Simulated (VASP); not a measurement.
# Al16GeN14 (a cell with a defect) in VASP: a series of runs, part 4 of 4

VASP 6.6.1.

### 6 Single point, PBE

INCAR reads:

```
SYSTEM = Al16GeN14
ALGO     = Normal         ! electronic algorithm
EDIFF    = 1E-6           ! SCF threshold, eV
ENCUT    = 520            ! plane-wave cutoff, eV
GGA      = PE             ! functional
GGA_COMPAT= .False.      
ISIF     = 2              ! what is computed and relaxed
ISMEAR   = -1             ! smearing method
LASPH    = .True.         ! aspherical terms in the spheres
LCHARG   = .False.        ! write CHGCAR
LREAL    = Auto         
LWAVE    = .False.        ! write WAVECAR
NBANDS   = 87             ! bands
NELM     = 120            ! most SCF steps
PREC     = Accurate       ! precision mode
SIGMA    = 0.01           ! smearing width, eV
```

KPOINTS reads:

```
Automatic mesh
0
Gamma
  1 1 1
  0.25 0.25 0.25
```

POSCAR reads:

```
Al16GeN14
1.0
    6.2595139128      0.0000000578      0.0000000000
   -3.1297570064      5.4208980350      0.0000000000
    0.0000000000      0.0000000000     10.0348065929
Al N Ge
16 14 1
Direct
    0.3059648554      0.1452187149      0.2536655098
    0.1812250839      0.3361411178      0.5004368315
    0.3367064806      0.1726297575      0.7544831559
    0.1566218433      0.3323158847      1.0061645272
    0.3070894431      0.6627119943      0.2604956077
    0.2395122861      0.8701622948      0.5161784777
    0.3370752358      0.6630726017      0.7535555671
    0.1733077235      0.8418840623      1.0094135211
    0.8097248953      0.1604452792      0.2565599590
    0.6844040786      0.3377698748      0.5092265111
    0.8431392723      0.1700089369      0.7512504170
    0.6463252706      0.3104763301      0.9944354356
    0.7808462318      0.6436386938      0.1856533757
    0.6868458959      0.8408296181      0.5093620399
    0.8452702081      0.6707085438      0.7558740761
    0.6480997534      0.8406787257      0.9936932412
    0.3647793718      0.1876722561      0.4408714545
    0.1453275445      0.3263104756      0.1950666164
    0.3169481367      0.1665558722      0.9400761440
    0.1741622511      0.3341586551      0.6907818330
    0.3638618510      0.6746680621      0.4484575624
    0.3175623353      0.6616945282      0.9397830377
    0.1831273766      0.8401710712      0.7012359351
    0.8410061880      0.1684044182      0.4478108985
    0.6248571872      0.2981536436      0.1789966920
    0.8305860513      0.1691637766      0.9376520686
    0.6742271568      0.3351368938      0.7008652336
    0.6274098008      0.8342878645      0.1785608656
    0.8223456088      0.6632930267      0.9583169739
    0.6759807892      0.8323484450      0.7007909126
    0.9043595581      0.6983568336      0.3951592569
```

Potentials or basis: VASP PAW PBE potentials, release 64 (Al, N, Ge_d).

Run with:

```bash
$ cat potpaw_PBE.64/Al/POTCAR potpaw_PBE.64/N/POTCAR potpaw_PBE.64/Ge_d/POTCAR > POTCAR
$ mpirun -np 1 vasp_std > vasp.out
```

OUTCAR:

```text
SYSTEM = Al16GeN14
   EDIFF = 1E-6
   ENCUT = 520
   GGA = PE
   ISIF = 2
   ISMEAR = -1
   LASPH = .True.
   LREAL = Auto
   NELM = 120
   PREC = Accurate

 ion  position               nearest neighbor table
   1  0.306  0.145  0.254-  25 1.88  17 1.91  18 1.94   8 2.95   2 3.02  31 3.02   5 3.02   6 3.06
                             4 3.08   9 3.11  13 3.12   9 3.16  12 3.19   5 3.24  10 3.28  13 3.29
   2  0.181  0.336  0.500-  17 1.90  21 1.91  20 1.91  24 1.92   5 3.00   1 3.02   3 3.08   7 3.10
                            14 3.10  11 3.11  10 3.12   6 3.12  10 3.15  14 3.16   9 3.17   6 3.18
   3  0.337  0.173  0.754-  19 1.87  20 1.87  23 1.88  27 1.91   6 2.92  12 2.94   7 3.07   2 3.08
                            11 3.08  10 3.10  15 3.11   8 3.12   4 3.13  15 3.15  11 3.18   7 3.19
   4  0.157  0.332  0.006-  19 1.89  26 1.90  18 1.90  22 1.91  11 3.07   1 3.08   7 3.11   5 3.12
                             8 3.12   3 3.13  12 3.13  16 3.13  16 3.13  12 3.14   9 3.14   8 3.14
   5  0.307  0.663  0.260-  21 1.91  28 1.92  18 1.94  31 2.97   2 3.00   6 3.00   1 3.02   8 3.04
                            13 3.12   4 3.12   9 3.13   9 3.13   1 3.24  14 3.24  16 3.25  13 3.32
   6  0.240  0.870  0.516-  21 1.88  23 1.88  17 1.89  31 2.19  10 2.86  14 2.90   7 2.92   3 2.92
                             5 3.00   1 3.06   2 3.12   2 3.18  15 3.22
   7  0.337  0.663  0.754-  23 1.87  22 1.87  20 1.89  30 1.91   6 2.92  16 2.94   3 3.07  11 3.09
[... 752 lines left out ...]
------------------------ aborting loop because EDIFF is reached ----------------------------------------

  FORCE on cell =-STRESS in cart. coord.  units (eV):
  Direction    XX          YY          ZZ          XY          YZ          ZX
  --------------------------------------------------------------------------------------
  -------------------------------------------------------------------------------------
  Total       17.4020909     14.4011954     19.1300480      1.0754527      3.4236439      8.6411748
  in kB       81.8825123     67.7623203     90.0131138      5.0603555     16.1093610     40.6595452
  external PRESSURE =      79.8859822 kB  Pullay stress =       0.0000000 kB

 VOLUME and BASIS-vectors are now :
 -----------------------------------------------------------------------------
  energy-cutoff  :      520.00
  volume of cell :      340.50
      direct lattice vectors                 reciprocal lattice vectors
     6.259513913  0.000000058  0.000000000     0.159756813  0.092235641  0.000000000
    -3.129757006  5.420898035  0.000000000    -0.000000002  0.184471279  0.000000000
     0.000000000  0.000000000 10.034806593     0.000000000  0.000000000  0.099653141

 POSITION                                       TOTAL-FORCE (eV/Angst)
 -----------------------------------------------------------------------------------
      1.46069      0.78722      2.54548        -0.253212      0.012794      0.091264
      0.08234      1.82219      5.02179        -0.248664      0.066639     -0.025731
      1.56733      0.93581      7.57109         0.127200     -0.066014      0.023800
     -0.05969      1.80145      0.06186        -0.159743      0.118214      0.047023
     -0.15190      3.59249      2.61402         0.118113     -0.080166     -0.108647
     -1.22417      4.71706      5.17975        -0.081935      0.016436      0.091113
[... 23 lines left out ...]
      1.62626      4.51208      7.03230        -0.232652      0.156924      0.058175
      3.47516      3.78572      3.96535        -0.043488     -0.127596      0.128278
 -----------------------------------------------------------------------------------
    total drift:                               -0.003213      0.005096      0.008285

  FREE ENERGIE OF THE ION-ELECTRON SYSTEM (eV)
  ---------------------------------------------------
  free  energy   TOTEN  =      -215.8324311038 eV

  energy  without entropy=     -215.8324311038  energy(sigma->0) =     -215.83243110
```

OSZICAR:

```text
N       E                     dE             d eps       ncg     rms          rms(c)
DAV:   1     0.919470787427E+03    0.91947E+03   -0.57937E+04  1350   0.180E+03
DAV:   2    -0.774999455971E+02   -0.99697E+03   -0.92310E+03  1290   0.552E+02
DAV:   3    -0.239582931417E+03   -0.16208E+03   -0.15963E+03  1190   0.147E+02
DAV:   4    -0.249225668939E+03   -0.96427E+01   -0.95906E+01  1304   0.434E+01
DAV:   5    -0.249533878738E+03   -0.30821E+00   -0.30765E+00  1280   0.710E+00    0.325E+01
DAV:   6    -0.215999169984E+03    0.33535E+02   -0.13949E+02  1224   0.336E+01    0.118E+01
DAV:   7    -0.216040457499E+03   -0.41288E-01   -0.59226E+00  1296   0.864E+00    0.770E+00
DAV:   8    -0.215854832064E+03    0.18563E+00   -0.91055E-01  1408   0.360E+00    0.156E+00
DAV:   9    -0.215828236886E+03    0.26595E-01   -0.14383E-01  1296   0.168E+00    0.588E-01
DAV:  10    -0.215832463112E+03   -0.42262E-02   -0.58862E-02  1320   0.804E-01    0.406E-01
DAV:  11    -0.215831897946E+03    0.56517E-03   -0.71560E-03  1264   0.382E-01    0.196E-01
DAV:  12    -0.215832452132E+03   -0.55419E-03   -0.26965E-03  1184   0.196E-01    0.614E-02
DAV:  13    -0.215832429538E+03    0.22594E-04   -0.31748E-04  1464   0.921E-02    0.254E-02
DAV:  14    -0.215832431286E+03   -0.17482E-05   -0.22097E-04  1256   0.521E-02    0.163E-02
DAV:  15    -0.215832431104E+03    0.18234E-06   -0.91314E-06  1272   0.150E-02
   1 F= -.21583243E+03 E0= -.21583243E+03  d E =-.519796E-13
```

Run time: 2.9 min. Hardware: 1 thread of AMD EPYC 9R45 (Zen 5), shared host; peak memory 0.45 GiB.

Results:

```
Free energy            : -215.8324 eV
Pressure               : 8.0 GPa
Largest force          : 0.379 eV/Å
Band gap on the k mesh : 1.40 eV
```

Forces in eV/Å, atoms in the order of the input:
```
Al  -0.253  0.013  0.091
Al  -0.249  0.067 -0.026
Al   0.127 -0.066  0.024
Al  -0.160  0.118  0.047
Al   0.118 -0.080 -0.109
Al  -0.082  0.016  0.091
Al   0.118 -0.040  0.004
Al  -0.103 -0.148 -0.039
Al   0.255 -0.078  0.097
Al  -0.051  0.090 -0.017
Al   0.100 -0.094 -0.008
Al  -0.042  0.144 -0.071
Al   0.058  0.071  0.025
Al  -0.043  0.095  0.021
Al   0.121 -0.066  0.032
Al  -0.103  0.018 -0.029
N    0.122 -0.069  0.352
N    0.001  0.010  0.176
N    0.173 -0.062 -0.011
N   -0.145  0.101 -0.029
N    0.198 -0.072 -0.267
N    0.140 -0.149  0.049
N   -0.145  0.075 -0.036
N    0.224  0.025 -0.207
N    0.120  0.039 -0.274
N    0.162 -0.111  0.047
N   -0.192  0.103 -0.078
N   -0.301 -0.011  0.094
N    0.109  0.030 -0.137
N   -0.233  0.157  0.058
Ge  -0.043 -0.128  0.128
```

Stress tensor (GPa, compression positive):
```
8.19 0.51 4.07
0.51 6.78 1.61
4.07 1.61 9.00
```

Caveat: the k points lie up to 1.16 Å⁻¹ apart.
